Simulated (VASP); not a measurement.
Level of theory: PBE GGA with D3 dispersion (Becke-Johnson damping), VASP's PBE PAW potentials (set 64) (plane waves; VASP). For the first row: Run with 520 eV cut-off, 7×7×7 Γ-centred mesh, Gaussian smearing of 0.050 eV, potentials K_sv Br.

| system | energy (eV/atom) |
|---|---|
| KBr (rock salt) | -3.3145 |
| K atom | -0.1932 |
| Br atom | -0.2698 |

Atoms are spin-polarised in a large box without symmetry, with the spin fixed by Hund's rule, and may not be in the lowest state of each functional; no zero-point energy is added.

Q: What is the cohesive energy per atom of KBr?

A: The references average (1×(-0.1932) + 1×(-0.2698))/2 = -0.2315 eV, so the cohesive energy is -0.2315 − (-3.3145) = 3.083 eV/atom. Measured: 3.102 eV/atom at 0 K (as given by Klaus Doll et al., Physical review. B, Condensed matter (1998), arXiv:cond-mat/9801031; zero-point energy (Debye) added).
